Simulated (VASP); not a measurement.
## From an unnamed-code input to VASP: BiSb (database structure)

Unnamed-code input

```yaml
crystal:
  lattice:
    - [2.218016995, 1.2805727092, 3.9209772951]
    - [-2.218016995, 1.2805727092, 3.9209772951]
    - [0.0, -2.5611454183, 3.9209772952]
  atoms:
    - { symbol: Sb, position: [0.7676972885, 0.7676972885, 0.7676972885] }
    - { symbol: Bi, position: [0.2323013615, 0.2323013615, 0.2323013615] }
kpoints:
  mp_grid: { grid: [8, 8, 8] }
  band_path:
    path:
      - [0.0, 0.0, 0.0]
      - [-0.5, -0.5, -0.5]
      - [-0.5, -0.2377763215, -0.7622236785]
      - [-0.2377763215, 0.2377763215, -0.5]
      - [0.0, 0.0, -0.5]
      - [0.0, 0.3688881607, -0.3688881607]
      - [-0.3688881607, 0.0, -0.6311118393]
      - [-0.5, 0.0, -0.5]
      - [-0.5, -0.4475552643, -0.5524447357]
      - [0.207031, 0.238281, 0.377604]
      - [-0.007812, 0.00651, -0.498698]
    npoints: 1
hamiltonian:
  xc: pbe
scf:
  occupations: { method: fermi_dirac, width: 0.02 }
  n_extra_bands: 4
output:
  forces: true
  stress: true
  eigenvalues: true
```

Q: Which VASP files do the same job?

A: 

INCAR

```
ISMEAR = -1
LWAVE = .FALSE.
NSW = 0
NBANDS = 17
ENCUT = 520
PREC = Accurate
SIGMA = 0.02
EDIFF = 1E-7
ISIF = 2
IBRION = -1
GGA = PE
LREAL = .FALSE.
LASPH = .TRUE.
NELM = 120
LCHARG = .FALSE.
```

KPOINTS

```
KPOINTS created by Atomic Simulation Environment
0
Gamma
8 8 8
0 0 0
```

KPOINTS_OPT

```
special points
11
Reciprocal
0.0000000000 0.0000000000 0.0000000000 1
-0.5000000000 -0.5000000000 -0.5000000000 1
-0.5000000000 -0.2377763215 -0.7622236785 1
-0.2377763215 0.2377763215 -0.5000000000 1
0.0000000000 0.0000000000 -0.5000000000 1
0.0000000000 0.3688881607 -0.3688881607 1
-0.3688881607 0.0000000000 -0.6311118393 1
-0.5000000000 0.0000000000 -0.5000000000 1
-0.5000000000 -0.4475552643 -0.5524447357 1
0.2070310000 0.2382810000 0.3776040000 1
-0.0078120000 0.0065100000 -0.4986980000 1
```

POSCAR

```
Sb Bi
 1.0000000000000000
     2.2180169950365465    1.2805727091686032    3.9209772951428690
    -2.2180169950365465    1.2805727091686032    3.9209772951428690
    -0.0000000000000000   -2.5611454182859412    3.9209772951596125
 Sb  Bi
   1   1
Cartesian
 -0.0000000000000000  0.0000000000393568  9.0303709136197678
  0.0000000000000000  0.0000000000119091  2.7325450918675376
```

VASP ran with the recommended PBE PAW datasets (20 valence electrons in the cell). Other inputs would serve too.

|  | unnamed code | VASP |
| --- | --- | --- |
| gap between bands v and c | -0.04 eV (bands overlap: a metal) | -0.04 eV (bands overlap: a metal) |
| least direct gap | 0.32 eV | 0.32 eV |
| pressure | 1.7 GPa | 1.7 GPa |
| largest force | 0.21 eV/Å | 0.22 eV/Å |

Datasets and cutoffs are each program's own. VASP's cell holds 20 valence electrons and the unnamed code's 30. The unnamed code's stress includes a Pulay correction; VASP's doesn't.

The PBE single point behind this (2 atoms in its input) took 86 s on one MPI rank of Intel Xeon Platinum 8488C. The command was `mpirun -np 1 vasp_std`. The host was shared, so the time is rough.
